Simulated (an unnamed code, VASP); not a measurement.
# Mg2Al2Se5: VASP beside the unnamed code, part 2 of 3

Aim: how closely do two programs agree when they are given the same cell, functional and k mesh?  The structure shown is the end of the VASP relaxation below.

VASP 6.6.1 and the unnamed code.

So far: Starting point; VASP: relaxation, LDA.

**3. The unnamed code: single point, LDA**

Level of this step: the unnamed code beside VASP: Kohn-Sham DFT, plane waves, LDA (unnamed code).

The unnamed code runs on its default PAW (the set named soft_2) files.

The same cell, functional (in two slightly different forms), mesh and smearing now go to the unnamed code, which takes its cutoff from its data sets.

File input.yaml:

```yaml
crystal:
  lattice:
    - [3.88728642, 0.0, 0.0]
    - [-1.94364321, 3.36648879, 0.0]
    - [0.0, 0.0, 27.6849025]
  atoms:
    - { symbol: Se, position: [0.33333333, 0.66666667, 0.72556393] }
    - { symbol: Se, position: [0.66666667, 0.33333333, 0.60536484] }
    - { symbol: Se, position: [0.0, 0.0, 0.5] }
    - { symbol: Se, position: [0.33333333, 0.66666667, 0.39463516] }
    - { symbol: Se, position: [0.66666667, 0.33333333, 0.27443607] }
    - { symbol: Al, position: [0.66666667, 0.33333333, 0.68791197] }
    - { symbol: Al, position: [0.33333333, 0.66666667, 0.31208803] }
    - { symbol: Mg, position: [0.33333333, 0.66666667, 0.55611583] }
    - { symbol: Mg, position: [0.66666667, 0.33333333, 0.44388417] }
hamiltonian:
  xc: lda
  pseudopotentials: { kind: paw }
kpoints:
  mp_grid: { grid: [9, 9, 1] }
scf:
  occupations: { method: gaussian, width: 0.05 }
  n_extra_bands: 6
efield:
  axis: 3
  dipole_correction: true
  ramp_width: 0.04
output:
  forces: true
  eigenvalues: true
  write_density: true
  write_potential: true
  elf: true
  volumetric_format: npy
```

Run with:

```sh
$ dft run input.yaml --threads 4 --pin off --max-ram 9216MiB --backend cpu --events-out ev --progress --plain --runs-dir out
```

Numbers of over 12 decimals in the logs are rounded to 6 here.

Output:

```text
scf.n_extra_bands = 6 over 53 filled bands (N_el = 106.0): the run solves 59 bands
Engine: dft, x86_64-unknown-linux-gnu
Pseudopotentials: kind: paw
Pseudopotential: Se, paw, valence charge 16, recommended cutoff 420 eV (normal), Se.paw
Pseudopotential: Al, paw, valence charge 3, recommended cutoff 420 eV (normal), Al.paw
Pseudopotential: Mg, paw, valence charge 10, recommended cutoff 420 eV (normal), Mg.paw
Functional definition: SPW92
  exchange = slater_x
  correlation = pw_c
Crystal: 9 atoms, lattice volume = 362.299 Å³
Basis set: ecut = 420 eV, 7161 PW (Γ)
Bands: 59, of which v1, the nominal top of the filled ones, is band 53 counted from 1 (52 counted from 0)
Symmetry: 6 space group operations
k-points: 12 of 81 (time reversal used)
Non-local potential: Se, projectors of the file, l = 0: 2, l = 1: 2, l = 2: 3, l = 3: 1
Non-local potential: Al, projectors of the file, l = 0: 2, l = 1: 2, l = 2: 1
Non-local potential: Mg, projectors of the file, l = 0: 3, l = 1: 2, l = 2: 1
PAW form: soft (Blöchl's): semilocal exchange-correlation on the pseudo side does not see the compensation charge
PAW frozen core: Se, regenerated for the run's functional, and the local potential with it (the file was generated under x = pbe(κ = 0.804, μ = 0.219515), c = pbe(β = 0.066725))
PAW frozen core: Al, regenerated for the run's functional, and the local potential with it (the file was generated under x = pbe(κ = 0.804, μ = 0.219515), c = pbe(β = 0.066725))
PAW frozen core: Mg, regenerated for the run's functional, and the local potential with it (the file was generated under x = pbe(κ = 0.804, μ = 0.219515), c = pbe(β = 0.066725))
PAW one-centre angular grid: Se, 590 points (default); XC on 64 Gauss nodes
PAW one-centre angular grid: Al, 110 points (default); XC on 64 Gauss nodes
PAW one-centre angular grid: Mg, 110 points (default); XC on 64 Gauss nodes
Initial density: superposition of atomic densities (neutral atoms: chi_scale 0, normalization atom), corrected by the library's trained network
Initial wavefunctions: pseudopotential atomic-orbital guess
Functional: x = slater, c = lda
SCF iter   1: F=—  HF=-31754.396454 eV  |F-HF|=—  |Δ(HF+E_count)|=         —  Δρ=3.79e-3  dr2=1.11e-1  ethr=1.77e-3  p=0.000 e·Å  D=1.23e-13 V/Å  ΔV_dip=-0.00 eV  dr2_dipole=8.66e-10  V_vac-E_F(+/−)=4.75/4.75 eV  ⟨swp⟩=8.2  Hψ=2951  notcnv=0
efield: sawtooth ramp at fractional position 0.9800 (placed from the atoms, in the widest stretch of the axis that holds none; the zero of the levels goes with the place), width 0.0400; the density the first Hamiltonian is built on has a dipole p = 0.000 e·Å; the dipole correction subtracts the counter field D = 1.23e-13 V/Å, which shifts the + side's vacuum level by -0.00 eV against the − side's; the planar-averaged density in the ramp window peaks in size at 1.5e-5 e/Å³
preconditioner: auto → Resta (q_TF=auto, 2.223 Å⁻¹)  ε∞=3.0  [insulator: Δε(μ)=1.446 eV  Ē_g=8.764 eV  σ=0.050 eV  W_gap=1.00  n_scr=84 (ndim 8)  ℏωp=12.3 eV  f_vac=0.442  D(μ)=0.00/eV (n_scr^D=0)  ε∞_Penn≈3.0  vacuum switching on, ρ_ref=5.6e-3 e/Å³]
SCF iter   2: F=—  HF=-31754.373824 eV  |F-HF|=—  |Δ(HF+E_count)|=   2.26e-2  Δρ=1.92e-3  dr2=1.20e-2  ethr=1.04e-4  p=0.000 e·Å  D=4.96e-6 V/Å  ΔV_dip=-0.00 eV  dr2_dipole=2.24e-9  V_vac-E_F(+/−)=4.55/4.55 eV  ⟨swp⟩=2.8  Hψ=1074  notcnv=0  defer=18
SCF iter   3: F=—  HF=-31754.371850 eV  |F-HF|=—  |Δ(HF+E_count)|=   1.97e-3  Δρ=9.16e-4  dr2=2.89e-3  ethr=1.13e-5  p=-0.000 e·Å  D=-3.78e-6 V/Å  ΔV_dip=0.00 eV  dr2_dipole=8.15e-10  V_vac-E_F(+/−)=4.60/4.60 eV  ⟨swp⟩=2.0  Hψ=895  notcnv=0  defer=18
SCF iter   4: F=—  HF=-31754.371505 eV  |F-HF|=—  |Δ(HF+E_count)|=   3.45e-4  Δρ=2.06e-4  dr2=1.94e-4  ethr=2.73e-6  p=0.000 e·Å  D=3.33e-6 V/Å  ΔV_dip=-0.00 eV  dr2_dipole=9.56e-10  V_vac-E_F(+/−)=4.58/4.58 eV  ⟨swp⟩=2.0  Hψ=843  notcnv=0  defer=18
SCF iter   5: F=—  HF=-31754.371479 eV  |F-HF|=—  |Δ(HF+E_count)|=   2.65e-5  Δρ=4.40e-5  dr2=1.05e-5  ethr=1.83e-7  p=-0.000 e·Å  D=-4.18e-6 V/Å  ΔV_dip=0.00 eV  dr2_dipole=1.26e-9  V_vac-E_F(+/−)=4.59/4.59 eV  ⟨swp⟩=2.0  Hψ=1301  notcnv=0  defer=18
SCF iter   6: F=—  HF=-31754.371561 eV  |F-HF|=—  |Δ(HF+E_count)|=   8.24e-5  Δρ=1.73e-5  dr2=1.22e-6  ethr=9.92e-9  p=0.000 e·Å  D=2.42e-6 V/Å  ΔV_dip=-0.00 eV  dr2_dipole=4.74e-10  V_vac-E_F(+/−)=4.59/4.59 eV  ⟨swp⟩=2.0  Hψ=1320  notcnv=0  defer=18
SCF iter   7: F=—  HF=-31754.371562 eV  |F-HF|=—  |Δ(HF+E_count)|=   9.61e-7  Δρ=4.27e-6  dr2=1.19e-7  ethr=1.15e-9  p=-0.000 e·Å  D=-4.74e-6 V/Å  ΔV_dip=0.00 eV  dr2_dipole=1.68e-9  V_vac-E_F(+/−)=4.59/4.59 eV  ⟨swp⟩=2.0  Hψ=850  notcnv=0  defer=18
SCF iter   8: F=-31754.371562 eV  HF=-31754.371562 eV  |F-HF|=2.64e-9  |Δ(HF+E_count)|=   7.39e-8  Δρ=1.32e-6  dr2=1.71e-8  ethr=9.43e-11  p=0.000 e·Å  D=5.58e-6 V/Å  ΔV_dip=-0.00 eV  dr2_dipole=2.26e-9  V_vac-E_F(+/−)=4.59/4.59 eV  ⟨swp⟩=17.2  Hψ=5413  notcnv=0
SCF 1 converged in 8 iterations: F = -31754.371562 eV  dr2 = 1.71e-8
  greatest PAW one-centre occupation: 1.000 electrons in one spin orbital (limit 2), on the Mg atom at site 7 (counted from 0), in its partial waves of l = 0
WARN: The output density's exchange-correlation potential varies sharply where the density is thin. Do not read a vacuum level from v_tot or v_xc, or from such a field of the output density. On a cell that repeats whose density bears no net charge and no dipole along the vacuum's axis use v_es (v_loc + v_h of the components); under efield.dipole_correction with no amplitude use v_es + v_field, which holds any externa [...]
SCF converged after 8 iterations
Free energy (F): -31754.371562 eV
Harris-Foulkes:  -31754.371562 eV  (|F-HF|=2.64e-9)
Internal energy: -31754.371562 eV  (E = F + TS)
E sigma→0 (E₀):  -31754.371562 eV
Fermi energy:    2.044455 eV
Dipole field:    D = -0.000042 V/Å  (p = -0.000084 e·Å, saw-weighted, corrected)
Work function:   Φ+ = 4.5903 eV   Φ− = 4.5891 eV
Levels:          The Fermi level and band energies are counted from a zero that moves with the ramp; work functions are not
--- Per-component energies (eV) ---
  E_band       = -3206.776296
  E_kinetic    = 801.637123
  E_local      = -103560.128360  (includes V_loc(G=0)·N_el)
  E_nonlocal   = -2736.147276
  E_hartree    = 50956.150840
  E_xc         = -658.154875
  E_vxc        = -631.145711  (∫ρ·V_xc dr)
  E_paw        = -10561.370036  (= ΣΔE_a)
  E_vpaw       = 1006.683384  (= ΣTr[D̂ρ^β])
  E_aug_tail   = -0.002991  (compensation charges beyond the density's cutoff)
  E_efield     = 0.000000  (sawtooth field / dipole correction)
  E_vefield    = 0.000000  (∫n·V_field dr)
  E_ewald      = 33992.144810
  E_core_change = 11.499203  (= ΣΔE_core)
  E_smearing   = -0.000000  (= −TS)
  E_closure    = -0.000000  (closes the sum)
  Σ components = -31754.371562   (vs F -31754.371562, Δ=0.00e0)
--- Forces (eV/Å), atoms counted from 1 ---
  atom   1  Se     0.00000000    -0.00000000    -0.01526854
  atom   2  Se     0.00000000     0.00000000     0.05782317
  atom   3  Se     0.00000000     0.00000000     0.00003481
  atom   4  Se     0.00000000    -0.00000000    -0.05772615
  atom   5  Se     0.00000000     0.00000000     0.01529280
  atom   6  Al     0.00000000     0.00000000    -0.02092114
  atom   7  Al     0.00000000    -0.00000000     0.02085909
  atom   8  Mg     0.00000000    -0.00000000     0.00313431
  atom   9  Mg     0.00000000     0.00000000    -0.00319675
  max |Σ_I F_I| component: 3.16e-5 eV/Å
--- Band table (eV; the first three rows and the last of 12) ---
  k-point 0: bands = [... 49 lower, 1.1607, 1.1607, 1.4298, 1.4298, 2.6577, 2.8430, 4.7278, 5.4220, ... 2 higher]
  k-point 1: bands = [... 49 lower, 0.7849, 0.9618, 1.0698, 1.4073, 3.3650, 3.4854, 5.2386, 5.3435, ... 2 higher]
  k-point 2: bands = [... 49 lower, 0.3084, 0.6018, 0.8377, 1.2825, 3.7327, 3.8313, 5.1760, 5.2870, ... 2 higher]
  k-point 11: bands = [... 49 lower, -1.0241, -0.3004, -0.3003, 0.6098, 4.6335, 4.8178, 4.8178, 4.9598, ... 2 higher]
```

It took 5.6 s on 4 threads of Intel Xeon Platinum 8375C at 2.90GHz (Ice Lake), shared host; peak memory 0.89 GiB.

The column dr2 measures how far the density is from self-consistency, as an energy; F and HF (Harris–Foulkes) agree once it is small.

**4. Differences**

Known differences besides the PAW data sets themselves: the two LDA forms differ slightly; the data sets hold 106 valence electrons in the unnamed code (default PAW (the set named soft_2) files) and 40 in VASP; the cutoff is 420 eV in the unnamed code and 300 eV in VASP (PREC = Normal); the unnamed code makes its cores anew for this functional, VASP keeps those of its LDA data sets. Total energies have different zeros and are not compared.

Both answers:

```csv
quantity,unnamed code,VASP,difference
gap on the k mesh (eV),1.228,1.237,-0.009
```

At this near-relaxed geometry the largest component of a force difference is 58 meV/Å.

**5. Looking for the cause**

The difference is large enough to ask for its cause, so further runs change the set-up of one program at a time, as the table lists.

```csv
run,r.m.s. force difference (meV/Å)
as above,18
"cores kept as stored, as VASP does, whose cores stay as stored",10
The unnamed code's larger PAW set (cutoff 1050 eV),16
norm-conserving potentials (cutoff 1170 eV),22
```

Wall times of the further runs, in the table's order: the unnamed code 5.6 s, the unnamed code 33 s and the unnamed code 22 s, on 4 threads of Intel Xeon Platinum 8375C at 2.90GHz (Ice Lake), shared host.

**6. VASP: band structure, LDA**

Levels along a path test the potential and the projectors away from the mesh points.

File INCAR:

```
SYSTEM = Mg2Al2Se5
PREC = Normal
ENCUT = 300
EDIFF = 1E-06
NELM = 120
ISMEAR = 0
SIGMA = 0.05
LREAL = .FALSE.
ALGO = Fast
GGA = CA
NBANDS = 42
LORBIT = 11
LWAVE = .TRUE.
LCHARG = .TRUE.
IDIPOL = 3
LDIPOL = .TRUE.
DIPOL = 0.5 0.5 0.5
LVHAR = .TRUE.
LVACPOTAV = .TRUE.
LELF = .TRUE.
NEDOS = 1500
```

File POSCAR:

```
Mg2Al2Se5
1.0
    3.8872864200      0.0000000000      0.0000000000
   -1.9436432100      3.3664887910      0.0000000000
    0.0000000000      0.0000000000     27.6849024961
Se Al Mg
5 2 2
Direct
    0.3333333330      0.6666666670      0.7255639326
    0.6666666670      0.3333333330      0.6053648442
    0.0000000000      0.0000000000      0.5000000000
    0.3333333330      0.6666666670      0.3946351558
    0.6666666670      0.3333333330      0.2744360674
    0.6666666670      0.3333333330      0.6879119663
    0.3333333330      0.6666666670      0.3120880337
    0.3333333330      0.6666666670      0.5561158290
    0.6666666670      0.3333333330      0.4438841710
```

File KPOINTS:

```
Automatic mesh
0
Gamma
9 9 1
0 0 0
```

File KPOINTS_OPT:

```
Line mode
14
Line-mode
Reciprocal
  0.00000000   0.00000000   0.00000000 GAMMA
  0.50000000   0.00000000   0.00000000 M

  0.50000000   0.00000000   0.00000000 M
  0.33333333   0.33333333   0.00000000 K

  0.33333333   0.33333333   0.00000000 K
  0.00000000   0.00000000   0.00000000 GAMMA
```

Potentials, in the order of the species: Se, Al and Mg (LDA family, release 64).

Run with:

```sh
$ mpirun -np 4 vasp_std
```

Output:

```text
[banner, memory and clock lines left out]
running    4 mpi-ranks, on    1 nodes
[...]
LDA part: xc-table for (Slater(with rela. corr.)+CA(PZ))
 , standard interpolation
|                                                                             |
|           W    W    AA    RRRRR   N    N  II  N    N   GGGG   !!!           |
|           W    W   A  A   R    R  NN   N  II  NN   N  G    G  !!!           |
|           W    W  A    A  R    R  N N  N  II  N N  N  G       !!!           |
|           W WW W  AAAAAA  RRRRR   N  N N  II  N  N N  G  GGG   !            |
|           WW  WW  A    A  R   R   N   NN  II  N   NN  G    G                |
|           W    W  A    A  R    R  N    N  II  N    N   GGGG   !!!           |
|                                                                             |
|     The number of bands has been changed from the values supplied in        |
|     The orbitals not found in the WAVECAR file will be initialized with     |
|     random numbers, which is usually adequate. For correlated               |
[...]
1 F= -.41987152E+02 E0= -.41987152E+02  d E =-.127831E-11
 Start KPOINTS_OPT (optional k-point list driver)
k-point batch [1-12\42]
       N       E                     dE             ncg
DAV:   1    -0.232730631153E+03   -0.42666E+04     1056
DAV:   2    -0.235407205789E+04   -0.21213E+04     1368
DAV:   3    -0.259520258755E+04   -0.24113E+03     1368
DAV:   4    -0.260077411704E+04   -0.55715E+01     1344
DAV:   5    -0.260088477355E+04   -0.11066E+00     1356
DAV:   6    -0.260088834134E+04   -0.35678E-02     1400
DAV:   7    -0.260088848915E+04   -0.14782E-03     1396
DAV:   8    -0.260088849520E+04   -0.60410E-05     1272
DAV:   9    -0.260088849531E+04   -0.11276E-06      892
[...]
k-point batch [37-42\42]
       N       E                     dE             ncg
DAV:   1     0.438115911033E+04   -0.62673E+03      528
DAV:   2     0.328427166473E+04   -0.10969E+04      696
DAV:   3     0.315699367578E+04   -0.12728E+03      656
DAV:   4     0.315416998330E+04   -0.28237E+01      656
DAV:   5     0.315411141744E+04   -0.58566E-01      720
DAV:   6     0.315410950846E+04   -0.19090E-02      712
DAV:   7     0.315410945389E+04   -0.54568E-04      728
DAV:   8     0.315410945093E+04   -0.29668E-05      608
DAV:   9     0.315410945088E+04   -0.44522E-07      440
 writing wavefunctions
```

(Continued in part 3 of 3.)

[Lines on the potential files, build, host, timing and source positions are cut from VASP's logs without a mark.]

[Logs are printed without paths, hosts, clocks, repeated set-up lines and the standing remarks that a program may print on its own settings, such as how far it seeks lower states.]

[Hosts, paths, dates, database ids (printed as entryN), source tags and the programs' standing remarks are cut or masked in the printed files.]
